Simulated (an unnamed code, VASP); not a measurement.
**Al32HO47 (H_O) in two plane-wave programs**

One calculation is typed for both programs; each brings its own data sets. How far apart do they land? The structure shown is the start of the unnamed-code relaxation below; VASP solves that cell, so the two are compared at the walk's first step.

Main program and level: unnamed code; plane waves, with VASP 6.6.1 beside it; PBEsol.

**1. The structure**

The cell holds 80 atoms: 32 Al, 47 O and 1 H. Its edges and angles: a = 10.280 Å, b = 10.280 Å, c = 10.280 Å, α = 55.3°, β = 55.3°, γ = 55.3°. It derives from Al2O3 (Al2O3 (R-3c)). Nearest the centre at fractional (0.625, 0.278, 0.472): H80 at 0.05 Å, Al17 at 1.85 Å, Al2 at 1.85 Å, Al23 at 1.94 Å, Al24 at 1.98 Å, O40 at 2.51 Å, O79 at 2.55 Å, O65 at 2.61 Å. The cell carries charge +1.

**2. The unnamed code: relaxation, PBEsol**

The unnamed code runs on its default PAW (the set named soft_2) files.

The two programs are compared at the cell with which this relaxation starts, whose forces are those of its first step.

Contents of input.yaml:

```yaml
crystal:
  lattice:
    - [4.77386743, 2.75619364, 8.67653806]
    - [-4.77386743, 2.75619364, 8.67653806]
    - [0.0, -5.51238729, 8.67653806]
  atoms:
    - { symbol: Al, position: [0.32396044, 0.32396044, 0.32396044] }
    - { symbol: Al, position: [0.42603956, 0.42603956, 0.42603956] }
    - { symbol: Al, position: [0.07396044, 0.07396044, 0.07396044] }
    - { symbol: Al, position: [0.17603956, 0.17603956, 0.17603956] }
    - { symbol: O, position: [0.22207012, 0.02792988, 0.375] }
    - { symbol: O, position: [0.47207012, 0.125, 0.27792988] }
    - { symbol: O, position: [0.02792988, 0.375, 0.22207012] }
    - { symbol: O, position: [0.375, 0.22207012, 0.02792988] }
    - { symbol: O, position: [0.125, 0.27792988, 0.47207012] }
    - { symbol: O, position: [0.27792988, 0.47207012, 0.125] }
    - { symbol: Al, position: [0.32396044, 0.32396044, 0.82396044] }
    - { symbol: Al, position: [0.42603956, 0.42603956, 0.92603956] }
    - { symbol: Al, position: [0.07396044, 0.07396044, 0.57396044] }
    - { symbol: Al, position: [0.17603956, 0.17603956, 0.67603956] }
    - { symbol: O, position: [0.22207012, 0.02792988, 0.875] }
    - { symbol: O, position: [0.47207012, 0.125, 0.77792988] }
    - { symbol: O, position: [0.02792988, 0.375, 0.72207012] }
    - { symbol: O, position: [0.375, 0.22207012, 0.52792988] }
    - { symbol: O, position: [0.125, 0.27792988, 0.97207012] }
    - { symbol: O, position: [0.27792988, 0.47207012, 0.625] }
    - { symbol: Al, position: [0.32396044, 0.82396044, 0.32396044] }
    - { symbol: Al, position: [0.42603956, 0.92603956, 0.42603956] }
    - { symbol: Al, position: [0.07396044, 0.57396044, 0.07396044] }
    - { symbol: Al, position: [0.17603956, 0.67603956, 0.17603956] }
    - { symbol: O, position: [0.22207012, 0.52792988, 0.375] }
    - { symbol: O, position: [0.47207012, 0.625, 0.27792988] }
    - { symbol: O, position: [0.02792988, 0.875, 0.22207012] }
    - { symbol: O, position: [0.375, 0.72207012, 0.02792988] }
    - { symbol: O, position: [0.125, 0.77792988, 0.47207012] }
    - { symbol: O, position: [0.27792988, 0.97207012, 0.125] }
    - { symbol: Al, position: [0.32396044, 0.82396044, 0.82396044] }
    - { symbol: Al, position: [0.42603956, 0.92603956, 0.92603956] }
    - { symbol: Al, position: [0.07396044, 0.57396044, 0.57396044] }
    - { symbol: Al, position: [0.17603956, 0.67603956, 0.67603956] }
    - { symbol: O, position: [0.22207012, 0.52792988, 0.875] }
    - { symbol: O, position: [0.47207012, 0.625, 0.77792988] }
    - { symbol: O, position: [0.02792988, 0.875, 0.72207012] }
    - { symbol: O, position: [0.375, 0.72207012, 0.52792988] }
    - { symbol: O, position: [0.125, 0.77792988, 0.97207012] }
    - { symbol: O, position: [0.27792988, 0.97207012, 0.625] }
    - { symbol: Al, position: [0.82396044, 0.32396044, 0.32396044] }
    - { symbol: Al, position: [0.92603956, 0.42603956, 0.42603956] }
    - { symbol: Al, position: [0.57396044, 0.07396044, 0.07396044] }
    - { symbol: Al, position: [0.67603956, 0.17603956, 0.17603956] }
    - { symbol: O, position: [0.72207012, 0.02792988, 0.375] }
    - { symbol: O, position: [0.97207012, 0.125, 0.27792988] }
    - { symbol: O, position: [0.52792988, 0.375, 0.22207012] }
    - { symbol: O, position: [0.875, 0.22207012, 0.02792988] }
    - { symbol: H, position: [0.625, 0.27792988, 0.47207012] }
    - { symbol: O, position: [0.77792988, 0.47207012, 0.125] }
    - { symbol: Al, position: [0.82396044, 0.32396044, 0.82396044] }
    - { symbol: Al, position: [0.92603956, 0.42603956, 0.92603956] }
    - { symbol: Al, position: [0.57396044, 0.07396044, 0.57396044] }
    - { symbol: Al, position: [0.67603956, 0.17603956, 0.67603956] }
    - { symbol: O, position: [0.72207012, 0.02792988, 0.875] }
    - { symbol: O, position: [0.97207012, 0.125, 0.77792988] }
    - { symbol: O, position: [0.52792988, 0.375, 0.72207012] }
    - { symbol: O, position: [0.875, 0.22207012, 0.52792988] }
    - { symbol: O, position: [0.625, 0.27792988, 0.97207012] }
    - { symbol: O, position: [0.77792988, 0.47207012, 0.625] }
    - { symbol: Al, position: [0.82396044, 0.82396044, 0.32396044] }
    - { symbol: Al, position: [0.92603956, 0.92603956, 0.42603956] }
    - { symbol: Al, position: [0.57396044, 0.57396044, 0.07396044] }
    - { symbol: Al, position: [0.67603956, 0.67603956, 0.17603956] }
    - { symbol: O, position: [0.72207012, 0.52792988, 0.375] }
    - { symbol: O, position: [0.97207012, 0.625, 0.27792988] }
    - { symbol: O, position: [0.52792988, 0.875, 0.22207012] }
    - { symbol: O, position: [0.875, 0.72207012, 0.02792988] }
    - { symbol: O, position: [0.625, 0.77792988, 0.47207012] }
    - { symbol: O, position: [0.77792988, 0.97207012, 0.125] }
    - { symbol: Al, position: [0.82396044, 0.82396044, 0.82396044] }
    - { symbol: Al, position: [0.92603956, 0.92603956, 0.92603956] }
    - { symbol: Al, position: [0.57396044, 0.57396044, 0.57396044] }
    - { symbol: Al, position: [0.67603956, 0.67603956, 0.67603956] }
    - { symbol: O, position: [0.72207012, 0.52792988, 0.875] }
    - { symbol: O, position: [0.97207012, 0.625, 0.77792988] }
    - { symbol: O, position: [0.52792988, 0.875, 0.72207012] }
    - { symbol: O, position: [0.875, 0.72207012, 0.52792988] }
    - { symbol: O, position: [0.625, 0.77792988, 0.97207012] }
    - { symbol: O, position: [0.77792988, 0.97207012, 0.625] }
  host:
    repeats: [2, 2, 2]
    atoms:
      - { symbol: Al, position: [0.64792089, 0.64792089, 0.64792089] }
      - { symbol: Al, position: [0.85207911, 0.85207911, 0.85207911] }
      # ... 8 more atoms of the perfect host
total_charge: 1
basis:
  ecutwfc: 420
  xc_grid: 2
hamiltonian:
  xc: pbesol
kpoints:
  mp_grid: { grid: [1, 1, 1], shift: [0.25, 0.25, 0.25] }
scf:
  occupations: { method: fixed }
  max_iter: 60
output:
  forces: true
  charged_corrections:
    epsilon: [3.3, 3.3, 3.26]
    static_epsilon: [9.72, 9.72, 11.81]
    defect_position: [0.625, 0.278073, 0.471927]
relax:
  f_tol: 0.02
  max_steps: 80
  random_displacement: { amplitude: 0.05, seed: 3379 }
checkpoint:
  write: "../qp1.relax.run"
  compress: false
  write_wavefunctions: true
  write_every: 100000
```

Command:

```bash
$ dft run input.yaml --threads 8 --pin off --max-ram 22609MiB --backend cpu --events-out ev --progress --plain --runs-dir out
```

Numbers of over 12 decimals in the logs are rounded to 6 here.

The program printed:

```text
Engine: dft, aarch64-unknown-linux-gnu
Pseudopotentials: kind: paw
Pseudopotential: Al, paw, valence charge 3, recommended cutoff 420 eV (normal), Al.paw
Pseudopotential: O, paw, valence charge 6, recommended cutoff 420 eV (normal), O.paw
Pseudopotential: H, paw, valence charge 1, recommended cutoff 420 eV (normal), H.paw
Functional definition: PBEsol
  exchange = pbesol_x
  correlation = pbesol_c
Crystal: 80 atoms, lattice volume = 684.980 Å³
Basis set: ecut = 420 eV, 13367 PW (Γ), exchange–correlation on 144×144×144 points (8 copies of the dense FFT grid, shifted against one another)
Bands: 269, of which v1, the nominal top of the filled ones, is band 189 counted from 1 (188 counted from 0)
Symmetry: 1 space group operations
k-points: 1
Non-local potential: Al, projectors of the file, l = 0: 2, l = 1: 2, l = 2: 1
Non-local potential: O, projectors of the file, l = 0: 2, l = 1: 2, l = 2: 1
Non-local potential: H, projectors of the file, l = 0: 2, l = 1: 1
PAW form: soft (Blöchl's): semilocal exchange-correlation on the pseudo side does not see the compensation charge
PAW frozen core: Al, regenerated for the run's functional, and the local potential with it (the file was generated under x = pbe(κ = 0.804, μ = 0.219515), c = pbe(β = 0.066725))
PAW frozen core: O, regenerated for the run's functional, and the local potential with it (the file was generated under x = pbe(κ = 0.804, μ = 0.219515), c = pbe(β = 0.066725))
PAW one-centre angular grid: Al, 110 points (default); XC on 64 Gauss nodes
PAW one-centre angular grid: O, 110 points (default); XC on 64 Gauss nodes
PAW one-centre angular grid: H, 110 points (default); XC on 64 Gauss nodes
Initial density: superposition of atomic densities (neutral atoms scaled as one to the charged cell's electrons: chi_scale 0, normalization atom), corrected by the library's trained network
Initial wavefunctions: pseudopotential atomic-orbital guess
Functional: x = pbesol(κ = 0.804, μ = 0.123457), c = pbesol(β = 0.046)
SCF iter   1: F=—  HF=-43290.468543 eV  |F-HF|=—  |Δ(HF+E_count)|=         —  Δρ=9.97e-3  dr2=7.79e-1  ethr=1.77e-3  ⟨swp⟩=4.0  Hψ=855  notcnv=0  defer=77
preconditioner: auto → Resta (q_TF=auto, 2.471 Å⁻¹)  ε∞=3.6  [insulator: Δε(μ)=5.286 eV  Ē_g=17.231 eV  n_scr=174 (ndim 8)  ℏωp=27.6 eV  f_vac=0.000  ε∞_Penn≈3.6]
SCF iter   2: F=—  HF=-43290.242759 eV  |F-HF|=—  |Δ(HF+E_count)|=   2.26e-1  Δρ=2.24e-3  dr2=1.14e-1  ethr=2.06e-4  ⟨swp⟩=2.0  Hψ=386  notcnv=0  defer=78
SCF iter   3: F=—  HF=-43290.212082 eV  |F-HF|=—  |Δ(HF+E_count)|=   3.07e-2  Δρ=1.20e-3  dr2=2.18e-2  ethr=3.00e-5  ⟨swp⟩=3.0  Hψ=339  notcnv=0  defer=78
SCF iter   4: F=—  HF=-43290.205049 eV  |F-HF|=—  |Δ(HF+E_count)|=   7.03e-3  Δρ=4.24e-4  dr2=8.67e-4  ethr=5.78e-6  ⟨swp⟩=3.0  Hψ=423  notcnv=0  defer=78
SCF iter   5: F=—  HF=-43290.205467 eV  |F-HF|=—  |Δ(HF+E_count)|=   4.19e-4  Δρ=2.70e-4  dr2=3.62e-4  ethr=2.29e-7  ⟨swp⟩=2.0  Hψ=384  notcnv=0  defer=78
SCF iter   6: F=-43290.205374 eV  HF=-43290.205373 eV  |F-HF|=1.17e-6  |Δ(HF+E_count)|=   9.48e-5  Δρ=3.21e-5  dr2=4.13e-6  ethr=2.65e-9  ⟨swp⟩=3.0  Hψ=1024  notcnv=0
SCF 1 converged in 6 iterations: F = -43290.205374 eV  dr2 = 4.13e-6
  greatest PAW one-centre occupation: 0.859 electrons in one spin orbital (limit 2), on the O atom at site 15 (counted from 0), in its partial waves of l = 0
relax step   1: F+E_penalty+E_count = -43290.20537375 eV  Δ(F+E_penalty+E_count) = +0.000e0 eV  max|allowed force component| = 2.555e0 eV/Å  Δτ_max = 0.0000 Å  (6 SCF iters, dr2 threshold 1.00e-5 eV, accepted)
Initial density: handed on by an earlier stage of this run
Initial wavefunctions: those handed on with the density
iter 1 solved again at ethr=7.25e-5 eV; its pass at ethr=3.10e-3 eV (dr2=2.74e-1 eV) is discarded
SCF iter   1: F=—  HF=-43292.327957 eV  |F-HF|=—  |Δ(HF+E_count)|=         —  Δρ=6.11e-3  dr2=2.73e-1  ethr=7.25e-5  ⟨swp⟩=1.0  Hψ=848  notcnv=0  defer=77
preconditioner: auto → Resta (q_TF=auto, 2.471 Å⁻¹)  ε∞=3.6  [insulator: Δε(μ)=5.657 eV  Ē_g=17.249 eV  n_scr=174 (ndim 8)  ℏωp=27.6 eV  f_vac=0.000  ε∞_Penn≈3.6]
SCF iter   2: F=—  HF=-43292.257959 eV  |F-HF|=—  |Δ(HF+E_count)|=   7.00e-2  Δρ=3.12e-3  dr2=7.52e-2  ethr=7.23e-5  ⟨swp⟩=3.0  Hψ=337  notcnv=0  defer=78
SCF iter   3: F=—  HF=-43292.236198 eV  |F-HF|=—  |Δ(HF+E_count)|=   2.18e-2  Δρ=1.31e-3  dr2=9.11e-3  ethr=1.99e-5  ⟨swp⟩=3.0  Hψ=399  notcnv=0  defer=78
SCF iter   4: F=—  HF=-43292.233861 eV  |F-HF|=—  |Δ(HF+E_count)|=   2.34e-3  Δρ=2.93e-4  dr2=5.65e-4  ethr=2.41e-6  ⟨swp⟩=2.0  Hψ=374  notcnv=0  defer=78
SCF iter   5: F=-43292.233748 eV  HF=-43292.233767 eV  |F-HF|=1.93e-5  |Δ(HF+E_count)|=   9.45e-5  Δρ=8.30e-5  dr2=3.76e-5  ethr=2.65e-8  ⟨swp⟩=2.0  Hψ=797  notcnv=0
SCF 2 converged in 5 iterations: F = -43292.233748 eV  dr2 = 3.76e-5
  greatest PAW one-centre occupation: 0.859 electrons in one spin orbital (limit 2), on the O atom at site 54 (counted from 0), in its partial waves of l = 0
[...]
--- Relaxed structure (5 steps of the walk, 5 accepted, 0 SCFs on fresh bases) ---
  F+E_penalty+E_count = -43293.09633965 eV   max|allowed force component| = 5.536e-3 eV/Å
  atoms:
    - { symbol: Al, position: [0.322819, 0.323785, 0.322143] }
    - { symbol: Al, position: [0.415229, 0.433780, 0.421841] }
    - { symbol: Al, position: [0.073567, 0.075356, 0.073095] }
    - { symbol: Al, position: [0.179376, 0.175851, 0.173853] }
    - { symbol: O, position: [0.221797, 0.029030, 0.374667] }
    - { symbol: O, position: [0.471720, 0.125442, 0.278490] }
    - { symbol: O, position: [0.031049, 0.375024, 0.221469] }
    - { symbol: O, position: [0.377379, 0.222131, 0.025143] }
    - { symbol: O, position: [0.124812, 0.277891, 0.472635] }
    - { symbol: O, position: [0.278006, 0.472710, 0.124314] }
    - { symbol: Al, position: [0.324032, 0.325763, 0.821504] }
    - { symbol: Al, position: [0.426160, 0.426070, 0.925964] }
    - { symbol: Al, position: [0.074112, 0.073996, 0.573896] }
    - { symbol: Al, position: [0.175515, 0.176632, 0.676526] }
    - { symbol: O, position: [0.223132, 0.028853, 0.874372] }
    - { symbol: O, position: [0.475971, 0.128490, 0.769943] }
    - { symbol: O, position: [0.027830, 0.375857, 0.721495] }
    - { symbol: O, position: [0.377659, 0.223425, 0.527101] }
    - { symbol: O, position: [0.125738, 0.278774, 0.971075] }
    - { symbol: O, position: [0.279127, 0.472858, 0.622541] }
    - { symbol: Al, position: [0.323374, 0.824966, 0.324422] }
    - { symbol: Al, position: [0.425696, 0.925967, 0.426767] }
    - { symbol: Al, position: [0.075077, 0.574889, 0.072426] }
    - { symbol: Al, position: [0.174557, 0.678101, 0.175636] }
    - { symbol: O, position: [0.218579, 0.529054, 0.375502] }
    - { symbol: O, position: [0.471797, 0.624917, 0.278386] }
    - { symbol: O, position: [0.026259, 0.877167, 0.222488] }
    - { symbol: O, position: [0.374085, 0.722357, 0.029054] }
    - { symbol: O, position: [0.123890, 0.779443, 0.471755] }
    - { symbol: O, position: [0.277787, 0.973511, 0.124632] }
    - { symbol: Al, position: [0.323606, 0.822916, 0.824422] }
    - { symbol: Al, position: [0.424797, 0.925898, 0.927560] }
    - { symbol: Al, position: [0.070247, 0.576667, 0.574675] }
    - { symbol: Al, position: [0.176058, 0.677426, 0.675169] }
    - { symbol: O, position: [0.223368, 0.528040, 0.873358] }
    - { symbol: O, position: [0.472137, 0.624035, 0.777535] }
    - { symbol: O, position: [0.026498, 0.876149, 0.721676] }
    - { symbol: O, position: [0.374746, 0.722744, 0.527696] }
    - { symbol: O, position: [0.124812, 0.778442, 0.972087] }
    - { symbol: O, position: [0.278205, 0.972886, 0.625140] }
    - { symbol: Al, position: [0.834400, 0.328685, 0.316744] }
    - { symbol: Al, position: [0.926809, 0.428381, 0.426740] }
    - { symbol: Al, position: [0.573516, 0.073843, 0.076739] }
    - { symbol: Al, position: [0.675925, 0.177459, 0.176051] }
[...]
- { symbol: H, position: [0.624823, 0.289742, 0.460742] }
[...]
- { symbol: Al, position: [0.823929, 0.323761, 0.824555] }
    - { symbol: Al, position: [0.926247, 0.426103, 0.925563] }
    - { symbol: Al, position: [0.570068, 0.064344, 0.580034] }
    - { symbol: Al, position: [0.679559, 0.170482, 0.686190] }
[...]
- { symbol: Al, position: [0.823466, 0.824558, 0.324462] }
    - { symbol: Al, position: [0.925596, 0.929024, 0.424764] }
    - { symbol: Al, position: [0.574158, 0.574934, 0.072856] }
    - { symbol: Al, position: [0.675465, 0.677671, 0.175592] }
[...]
- { symbol: O, position: [0.624951, 0.778407, 0.472092] }
    - { symbol: O, position: [0.777488, 0.972989, 0.126497] }
    - { symbol: Al, position: [0.824834, 0.822961, 0.824629] }
    - { symbol: Al, position: [0.926020, 0.926102, 0.927616] }
    - { symbol: Al, position: [0.573698, 0.574471, 0.573065] }
    - { symbol: Al, position: [0.676101, 0.673793, 0.676682] }
    - { symbol: O, position: [0.722054, 0.527897, 0.875273] }
    - { symbol: O, position: [0.971843, 0.625887, 0.777018] }
    - { symbol: O, position: [0.527096, 0.871132, 0.725313] }
    - { symbol: O, position: [0.872248, 0.725374, 0.528395] }
    - { symbol: O, position: [0.624813, 0.779149, 0.971379] }
    - { symbol: O, position: [0.773666, 0.980567, 0.622046] }
```

The job ended after 27 s (8 threads of Arm Neoverse V2, shared host; peak memory 1.4 GiB).

The column dr2 measures how far the density is from self-consistency, as an energy; F and HF (Harris–Foulkes) agree once it is small.

(Part 1 of 4 ends here.)

[Lines on the potential files, build, host, timing and source positions are cut from VASP's logs without a mark.]

[Logs are printed without paths, hosts, clocks, repeated set-up lines and the standing remarks that a program may print on its own settings, such as how far it seeks lower states.]

[Hosts, paths, dates, database ids (printed as entryN), source tags and the programs' standing remarks are cut or masked in the printed files.]

[VASP runs that did not converge can be left out without a line of their own.]
